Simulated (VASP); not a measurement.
Wanted: the native input for a VASP 6.6.1 run.

```
Task                   : single point
Functional             : PBE
Potentials or basis    : VASP PAW PBE potentials, release 64 (Tl_d, F)
Cutoff                 : 520 eV
k mesh                 : 10 × 10 × 10
Occupations            : fermi-dirac, width 0.02 eV
Spin                   : no spin polarisation
Dipole correction      : no
Further INCAR settings : ALGO = Fast; EDIFF = 1e-06; NBANDS = 17
```

The structure of TlF lies in POSCAR:

```
TlF
1.0
   -1.8855000000      1.8855000000      3.0575000000
    1.8855000000     -1.8855000000      3.0575000000
    1.8855000000      1.8855000000     -3.0575000000
Tl F
1 1
Direct
    0.0000000000      0.0000000000      0.0000000000
    0.5000000000      0.5000000000      0.0000000000
```

These files were run (other wordings do the same):

INCAR

```
ALGO = Fast
EDIFF = 1E-6
ENCUT = 520
GGA = PE
ISIF = 2
ISMEAR = -1
LASPH = True
LCHARG = False
LREAL = False
LWAVE = False
NBANDS = 17
NELM = 100
PREC = Accurate
SIGMA = 0.02
```

KPOINTS

```
k-points
0
Gamma
  10 10 10
```

Potentials or basis: VASP PAW PBE potentials, release 64 (Tl_d, F).

Launch:

```console
$ cat potpaw_PBE.64/Tl_d/POTCAR potpaw_PBE.64/F/POTCAR > POTCAR
$ mpirun -np 1 vasp_std > vasp.out
```

Results of the run:

| Quantity | Value |
| --- | --- |
| Pressure | 3.2 GPa |
| Band gap on the k mesh | 1.97 eV, direct |

Caveat: spin-orbit coupling is left out, which as a rule narrows the gap of such compounds by several tenths of an eV.

Run time: 44 s on 1 thread of Intel(R) Xeon(R) 6975P-C (Granite Rapids), on a shared host, peak memory 0.21 GiB.
